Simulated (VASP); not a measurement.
# SrIr2: structure and properties in VASP

What structure and properties does rev-vdW-DF2 give SrIr2, and how near are they to the measured ones? The steps: relaxing cell and atoms (rev-vdW-DF2), single point with fields (rev-vdW-DF2), bands along the symmetry lines (rev-vdW-DF2), density of states (rev-vdW-DF2), zone-centre phonons (rev-vdW-DF2), volume scan with rev-vdW-DF2 and fit for rev-vdW-DF2. The start is a cell from a database of measured crystal structures.

Program: VASP 6.6.1. Level of theory: rev-vdW-DF2; plane waves and PAW (Sr_sv, Ir). Results are calculated unless marked as measured.

**Measured values to reproduce.**

“Strong-coupling superconductivity of SrIr2 and SrRh2: Phonon engineering of metallic Ir and Rh” (2021, arxiv:2108.03692) quotes from earlier work for SrIr2, cubic Laves phase C15 (MgCu2 type) (bulk crystal): bulk modulus (K0, quoted from earlier experiment) 148.7 GPa [literature value quoted in the paper's theory part].

The database entry behind the starting cell differs from later determinations by our own check (an axis about 1.2 % short against later determinations), so it need not match the best structure at ambient conditions.

## Step 1: The structure

Before any relaxation, the start is as follows. Symmetry: Fd-3m, No. 227, cubic system. Conventional cell: a = 7.700 Å, b = 7.700 Å, c = 7.700 Å, α = 90.00°, β = 90.00°, γ = 90.00°. Nearest to Sr lie 12 Ir at 3.19 Å and 4 Sr at 3.33 Å. Ir has 6 Ir at 2.72 Å and 6 Sr at 3.19 Å nearest. Farther neighbours are not listed.

## Step 2: Relaxing cell and atoms (rev-vdW-DF2)

Properties are meant for the cell that this level of theory prefers, so cell and atoms are relaxed first (ISIF = 3) until forces and stress are small; EDIFFG sets the threshold. rev-vdW-DF2 revises the exchange of vdW-DF2 for solids. LUSE_VDW switches on a nonlocal correlation term for dispersion.

File INCAR:

```
SYSTEM = SrIr2
PREC = Accurate
ENCUT = 400
EDIFF = 1E-06
NELM = 100
ISMEAR = 1
SIGMA = 0.2
LREAL = .FALSE.
ALGO = Normal
GGA = MK
AGGAC = 0
LUSE_VDW = .TRUE.
PARAM1 = 0.1234
PARAM2 = 0.711357
ZAB_VDW = -1.8867
LASPH = .TRUE.
NBANDS = 34
LORBIT = 11
LWAVE = .FALSE.
LCHARG = .FALSE.
KPAR = 4
IBRION = 2
NSW = 60
ISIF = 3
EDIFFG = -0.01
```

File POSCAR:

```
SrIr2
1.0
    0.0000000000      3.8500000000      3.8500000000
    3.8500000000      0.0000000000      3.8500000000
    3.8500000000      3.8500000000      0.0000000000
Sr Ir
2 4
Direct
    0.0000000000      0.0000000000      0.0000000000
    0.2500000000      0.2500000000      0.2500000000
    0.6250000000      0.6250000000      0.6250000000
    0.1250000000      0.6250000000      0.6250000000
    0.6250000000      0.6250000000      0.1250000000
    0.6250000000      0.1250000000      0.6250000000
```

File KPOINTS:

```
Automatic mesh
0
Gamma
5 5 5
0 0 0
```

PAW data sets: Sr_sv and Ir (PBE family, release 64).

Launch:

```console
$ mpirun -np 4 vasp_std
```

Log:

```text
[banner, memory and clock lines left out]
running    4 mpi-ranks, on    1 nodes
 distrk:  each k-point on    1 cores,    4 groups
 distr:  one band on    1 cores,    1 groups

 POSCAR found type information on POSCAR SrIr
 POSCAR found :  2 types and       6 ions
|                                                                             |
|               ----> ADVICE to this user running VASP <----                  |
|                                                                             |
|     You have switched on vdW-DFT.                                           |
|     This routine was written and supplied by Jiri Klimes. We recommend      |
|     that you carefully read and cite the following publications:            |
|       J. Klimes, D.R. Bowler, A. Michelides                                 |
|          J. Phys.: Cond Matt. 22 022201 (2010)                              |
|       J. Klimes, D.R. Bowler, A. Michelides                                 |
|          Phys. Rev. B. 83, 195131 (2011)                                    |
|     and references therein.                                                 |
|                                                                             |

|                                                                             |
|               ----> ADVICE to this user running VASP <----                  |
|                                                                             |
|     You enforced a specific xc type in the INCAR file but a different       |
|     [... a line on the potential file left out ...]
|     I HOPE YOU KNOW WHAT YOU ARE DOING!                                     |
|                                                                             |

 LDA part: xc-table for (Slater+PW92), standard interpolation
 POSCAR, INCAR and KPOINTS ok, starting setup
 FFT: planning ... GRIDC
 FFT: planning ... GRID_SOFT
 FFT: planning ... GRID
 WAVECAR not read
 entering main loop
       N       E                     dE             d eps       ncg     rms          rms(c)
DAV:   1     0.496245071894E+03    0.49625E+03   -0.22211E+04   680   0.131E+03
DAV:   2     0.142649970409E+02   -0.48198E+03   -0.46900E+03   690   0.436E+02
DAV:   3    -0.292393740013E+02   -0.43504E+02   -0.41979E+02  1054   0.107E+02
DAV:   4    -0.318405165193E+02   -0.26011E+01   -0.25865E+01  1056   0.261E+01
DAV:   5    -0.319019929428E+02   -0.61476E-01   -0.61434E-01   992   0.287E+00    0.582E+01
DAV:   6    -0.286342528540E+02    0.32677E+01   -0.27465E+01  1040   0.295E+01    0.131E+01
DAV:   7    -0.283258684491E+02    0.30838E+00   -0.24557E+00   992   0.934E+00    0.114E+01
DAV:   8    -0.282499341564E+02    0.75934E-01   -0.24881E-01   892   0.261E+00    0.262E+00
DAV:   9    -0.282444859123E+02    0.54482E-02   -0.43851E-02  1056   0.140E+00    0.896E-01
DAV:  10    -0.282442134792E+02    0.27243E-03   -0.44253E-03   920   0.347E-01    0.856E-02
DAV:  11    -0.282442515056E+02   -0.38026E-04   -0.20158E-04  1002   0.854E-02    0.558E-02
DAV:  12    -0.282442558765E+02   -0.43709E-05   -0.52294E-05   946   0.365E-02    0.119E-02
DAV:  13    -0.282442558120E+02    0.64513E-07   -0.30059E-06   640   0.115E-02
   1 F= -.28244256E+02 E0= -.28241408E+02  d E =-.282443E+02
 curvature:   0.00 expect dE= 0.000E+00 dE for cont linesearch  0.000E+00
 trial: gam= 0.00000 g(F)=  0.311E-49 g(S)=  0.228E-02 ort = 0.000E+00 (trialstep = 0.100E+01)
 search vector abs. value=  0.228E-02
 bond charge predicted
       N       E                     dE             d eps       ncg     rms          rms(c)
DAV:   1    -0.282675697377E+02   -0.23314E-01   -0.62439E-01   740   0.671E+00    0.144E+00
DAV:   2    -0.282457334999E+02    0.21836E-01   -0.11351E-01   952   0.235E+00    0.381E-01
DAV:   3    -0.282438241565E+02    0.19093E-02   -0.60540E-03   986   0.436E-01    0.204E-01
DAV:   4    -0.282432415683E+02    0.58259E-03   -0.34463E-03  1064   0.245E-01    0.346E-01
DAV:   5    -0.282432758967E+02   -0.34328E-04   -0.34086E-04   926   0.640E-02    0.315E-01
DAV:   6    -0.282433707370E+02   -0.94840E-04   -0.19161E-04   978   0.739E-02    0.253E-01
DAV:   7    -0.282434467354E+02   -0.75998E-04   -0.17279E-04  1050   0.722E-02    0.219E-01
DAV:   8    -0.282434008409E+02    0.45894E-04   -0.50135E-05  1234   0.315E-02    0.170E-01
DAV:   9    -0.282433998953E+02    0.94558E-06   -0.18465E-05   958   0.241E-02    0.143E-01
DAV:  10    -0.282433984891E+02    0.14063E-05   -0.13522E-06   466   0.699E-03    0.125E-01
DAV:  11    -0.282433946403E+02    0.38487E-05   -0.34030E-06   688   0.959E-03    0.940E-02
DAV:  12    -0.282433926832E+02    0.19572E-05   -0.22568E-06   604   0.734E-03    0.726E-02
DAV:  13    -0.282433911089E+02    0.15742E-05   -0.49697E-06   840   0.108E-02    0.389E-02
DAV:  14    -0.282433911491E+02   -0.40197E-07   -0.17584E-06   460   0.711E-03
   2 F= -.28243391E+02 E0= -.28240617E+02  d E =0.864663E-03
 trial-energy change:    0.000865  1 .order    0.000835   -0.002276    0.003947
 step:   0.3593(harm=  0.3658)  dis= 0.00000  next Energy=   -28.244663 (dE=-0.408E-03)
 bond charge predicted
       N       E                     dE             d eps       ncg     rms          rms(c)
DAV:   1    -0.282544374852E+02   -0.11046E-01   -0.25724E-01   742   0.431E+00    0.935E-01
DAV:   2    -0.282455499225E+02    0.88876E-02   -0.44790E-02   914   0.148E+00    0.224E-01
DAV:   3    -0.282448053928E+02    0.74453E-03   -0.22739E-03   926   0.268E-01    0.119E-01
DAV:   4    -0.282445834573E+02    0.22194E-03   -0.14532E-03  1054   0.159E-01    0.211E-01
DAV:   5    -0.282445978647E+02   -0.14407E-04   -0.13843E-04   942   0.407E-02    0.190E-01
DAV:   6    -0.282446380595E+02   -0.40195E-04   -0.70620E-05   986   0.435E-02    0.141E-01
DAV:   7    -0.282446755846E+02   -0.37525E-04   -0.56502E-05  1276   0.398E-02    0.961E-02
DAV:   8    -0.282446633073E+02    0.12277E-04   -0.12453E-05  1094   0.177E-02    0.670E-02
DAV:   9    -0.282446598055E+02    0.35018E-05   -0.76291E-06   946   0.147E-02    0.509E-02
DAV:  10    -0.282446592296E+02    0.57588E-06   -0.56420E-07   354   0.422E-03
   3 F= -.28244659E+02 E0= -.28241836E+02  d E =-.403418E-03
 curvature:  -0.18 expect dE=-0.926E-06 dE for cont linesearch -0.926E-06
 trial: gam=-0.04493 g(F)=  0.435E-48 g(S)=  0.506E-05 ort = 0.107E-03 (trialstep = 0.872E+00)
 search vector abs. value=  0.114E-07
 reached required accuracy - stopping structural energy minimisation
```

The job ended after 3.3 min (4 MPI ranks of Intel Xeon 6975P-C (Granite Rapids), shared host; peak memory 1.9 GiB).

The logs omit lines about the potential files and the build; timing stands in the text.

Parts of OUTCAR (step 2):

```text
ion  position               nearest neighbor table
   1  0.000  0.000  0.000-   3 3.19   5 3.19   6 3.19   3 3.19   4 3.19   5 3.19   3 3.19   4 3.19
                             6 3.19   4 3.19   5 3.19   6 3.19   2 3.33   2 3.33   2 3.33   2 3.33
   2  0.250  0.250  0.250-   4 3.19   5 3.19   6 3.19   3 3.19   4 3.19   6 3.19   3 3.19   4 3.19
                             5 3.19   3 3.19   5 3.19   6 3.19   1 3.33   1 3.33   1 3.33   1 3.33
   3  0.625  0.625  0.625-   4 2.72   5 2.72   6 2.72   5 2.72   6 2.72   4 2.72   1 3.19   2 3.19
                             1 3.19   2 3.19   1 3.19   2 3.19
   4  0.125  0.625  0.625-   3 2.72   5 2.72   6 2.72   3 2.72   5 2.72   6 2.72   2 3.19   1 3.19
                             1 3.19   2 3.19   2 3.19   1 3.19
   5  0.625  0.625  0.125-   3 2.72   3 2.72   4 2.72   6 2.72   6 2.72   4 2.72   1 3.19   2 3.19
                             1 3.19   2 3.19   1 3.19   2 3.19
   6  0.625  0.125  0.625-   3 2.72   5 2.72   3 2.72   4 2.72   5 2.72   4 2.72   2 3.19   1 3.19
                             2 3.19   2 3.19   1 3.19   1 3.19

  LATTYP: Found a face centered cubic cell.
 ALAT       =     7.7000000000

 Subroutine GETGRP returns: Found 48 space group operations
 (whereof 24 operations were pure point group operations)

The static configuration has the point symmetry T_d .
 The point group associated with its full space group is O_h .

 Found     10 irreducible k-points:

   k-points           NKPTS =     10   k-points in BZ     NKDIM =     10   number of bands    NBANDS=     34

   dimension x,y,z NGX =    36 NGY =   36 NGZ =   36
   dimension x,y,z NGXF=    72 NGYF=   72 NGZF=   72

   ENCUT  =  400.0 eV  29.40 Ry    5.42 a.u.   8.88  8.88  8.88*2*pi/ulx,y,z

   NELECT =      56.0000    total number of electrons

 k-points in reciprocal lattice and weights: Automatic mesh
   0.00000000  0.00000000  0.00000000       0.008
   0.20000000  0.00000000  0.00000000       0.064
   0.40000000  0.00000000  0.00000000       0.064
   0.20000000  0.20000000  0.00000000       0.048
   0.40000000  0.20000000  0.00000000       0.192
  -0.40000000  0.20000000  0.00000000       0.192
  -0.20000000  0.20000000  0.00000000       0.096
   0.40000000  0.40000000  0.00000000       0.048
  -0.40000000  0.40000000  0.00000000       0.096
  -0.40000000  0.40000000  0.20000000       0.192

 average (electrostatic) potential at core
       1 -33.8612       2 -33.8612       3 -51.8037       4 -51.8037       5 -51.8037
       6 -51.8037

 E-fermi :   5.9121

 k-point     1 :       0.0000    0.0000    0.0000
  band No.  band energies     occupation
    ...
     22       5.6539      2.06968
     23       5.6539      2.06968
     24       5.6539      2.06968
     25       5.7333      2.02061
     26       5.7333      2.02061
     27       6.8078     -0.00000
     28       6.8078     -0.00000
     29       7.2629     -0.00000
     30       7.3284     -0.00000
     31       7.3284     -0.00000
    ...

 k-point     2 :       0.2000    0.0000    0.0000
  band No.  band energies     occupation
    ...
     23       5.1744      2.00000
     24       5.6182      2.05797
     25       5.6746      2.07046
     26       5.6746      2.07046
     27       5.7636      1.94752
     28       6.3655     -0.00615
     29       6.3655     -0.00615
     30       7.3422     -0.00000
     31       7.6920     -0.00000
     32       7.6920     -0.00000
    ...

 k-point     3 :       0.4000    0.0000    0.0000
  band No.  band energies     occupation
    ...
     25       5.5397      2.02432
     26       5.5397      2.02432
     27       5.5617      2.03270
     28       5.9450      0.72567
     29       5.9450      0.72566
     30       7.7300     -0.00000
     31       8.1506     -0.00000
     32       8.4472     -0.00000
     33       8.4472     -0.00000
     34       9.4283     -0.00000

Total vdW correction in eV:      7.7895633

  Total        0.0144869      0.0144869      0.0144869      0.0000000      0.0000000      0.0000000
  in kB        0.2028234      0.2028234      0.2028234      0.0000000      0.0000000      0.0000000
  external PRESSURE =       0.2028234 kB  Pullay stress =       0.0000000 kB

  energy-cutoff  :      400.00
  volume of cell :      114.44
      direct lattice vectors                 reciprocal lattice vectors
    -0.000000000  3.853416601  3.853416601    -0.129754982  0.129754982  0.129754982
     3.853416601  0.000000000  3.853416601     0.129754982 -0.129754982  0.129754982
     3.853416601  3.853416601 -0.000000000     0.129754982  0.129754982 -0.129754982

 POSITION                                       TOTAL-FORCE (eV/Angst)
 -----------------------------------------------------------------------------------
      0.00000      0.00000      0.00000         0.000000      0.000000      0.000000
      1.92671      1.92671      1.92671        -0.000000     -0.000000     -0.000000
      4.81677      4.81677      4.81677        -0.000000     -0.000000     -0.000000
      4.81677      2.89006      2.89006        -0.000000     -0.000000     -0.000000
      2.89006      2.89006      4.81677        -0.000000     -0.000000     -0.000000
      2.89006      4.81677      2.89006        -0.000000     -0.000000     -0.000000
 -----------------------------------------------------------------------------------
    total drift:                                0.000000      0.000000      0.000000

  FREE ENERGIE OF THE ION-ELECTRON SYSTEM (eV)
  ---------------------------------------------------
  free  energy   TOTEN  =       -28.2446592296 eV

  energy  without entropy=      -28.2361907776  energy(sigma->0) =      -28.24183641

Total vdW correction in eV:      7.7891790

 reached required accuracy - stopping structural energy minimisation

 total charge
# of ion       s       p       d       tot
------------------------------------------
    1        2.036   5.762   0.333   8.131
    2        2.036   5.762   0.333   8.131
    3        0.727   0.478   7.023   8.228
    4        0.727   0.478   7.023   8.228
    5        0.727   0.478   7.023   8.228
    6        0.727   0.478   7.023   8.228
--------------------------------------------------
tot          6.982  13.436  28.757  49.175

[... 3 further parts left out ...]
```

CONTCAR:

```
SrIr2
   1.00000000000000
    -0.0000000000000000    3.8534166012993794    3.8534166012993794
     3.8534166012993794    0.0000000000000000    3.8534166012993794
     3.8534166012993794    3.8534166012993794   -0.0000000000000000
  Sr              Ir
     2     4
Direct
     0.0000000000000000    0.0000000000000000    0.0000000000000000
     0.2500000000000000    0.2500000000000000    0.2500000000000000
     0.6250000000000000    0.6250000000000000    0.6250000000000000
     0.1250000000000000    0.6250000000000000    0.6250000000000000
     0.6250000000000000    0.6250000000000000    0.1250000000000000
     0.6250000000000000    0.1250000000000000    0.6250000000000000
```

The k-mesh is coarse for a metal. The PAW data sets were made with PBE, which is usual practice but a small mismatch for other functionals. The run keeps the 48 symmetry operations of its start, so it cannot find a distortion of lower symmetry.

Little changed from the start: no atom moved by 0.005 Å and no cell edge by 0.1 %.

Numbers from this step:

| Property | Result |
| --- | --- |
| electrons | 56 |
| bands | 34 |
| irreducible k-points | 10 |
| symmetry operations | 48 |
| free energy (TOTEN) | -28.24 eV |
| energy at zero smearing | -28.24 eV |
| Fermi energy | 5.912 eV |
| pressure | 0.02028 GPa |
| metallic | yes |
| SCF cycles over all ionic steps | 37 |

It ends with forces that vanish by symmetry and a pressure of 0.02 GPa. The volume lies +0.3 % from that of the database's start.

[end of part 1 of 6]

[Lines on the potential files, build, host, timing and source positions are cut from VASP's logs without a mark.]

[Logs are printed without paths, hosts, clocks, repeated set-up lines and the standing remarks that a program may print on its own settings, such as how far it seeks lower states.]

[Hosts, paths, dates, database ids (printed as entryN), source tags and the programs' standing remarks are cut or masked in the printed files.]

[A measured line is paired with the nearest computed mode of its activity, which favours agreement.]

[In band tables of VASP the shares of atoms and orbitals are scaled to a sum of 1 inside the atoms' spheres.]
